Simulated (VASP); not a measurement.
ScB2: single point with PBEsol

ScB2:

```
Sc B
1.0
     3.19145    0.00000    0.00000
    -1.59573    2.76388    0.00000
     0.00000    0.00000    3.56632
Sc B
1 2
Direct
  0.00000 0.00000 0.00000
  0.33333 0.66667 0.50000
  0.66667 0.33333 0.50000
```

```json
{
 "Program": "VASP 6.6.1",
 "Task": "single point",
 "Functional": "PBEsol",
 "Potentials or basis": "VASP PAW PBE potentials, release 64 (Sc_sv, B)",
 "Cutoff": "520 eV",
 "k mesh": "11 × 11 × 8",
 "Occupations": "fermi-dirac, width 0.05 eV",
 "Spin": "no spin polarisation",
 "Dipole correction": "no",
 "Further INCAR settings": "ALGO = Normal; EDIFF = 1e-07; NBANDS = 16"
}
```

```
Pressure : -11.1 GPa
```

Stress tensor (GPa, compression positive):
```
-11.58   0.00   0.00
  0.00 -11.58   0.00
  0.00   0.00 -10.02
```

Levels at points of the mesh, in eV from the Fermi level:
| k point | band 6 | band 7 | band 8 | band 9 | band 10 | band 11 |
| --- | --- | --- | --- | --- | --- | --- |
| (0.00, 0.00, 0.00) | -1.60 | -0.90 | -0.90 | -0.47 | 3.87 | 3.87 |
| (0.00, 0.00, 0.50) | -5.78 | 0.41 | 0.41 | 1.88 | 1.88 | 2.30 |

Wall time 13 s on 1 thread of Intel(R) Xeon(R) 6975P-C (Granite Rapids) (shared host), peak memory 0.17 GiB.

Caveat: the PAW data sets were made with another functional, which shifts forces and pressure a little.
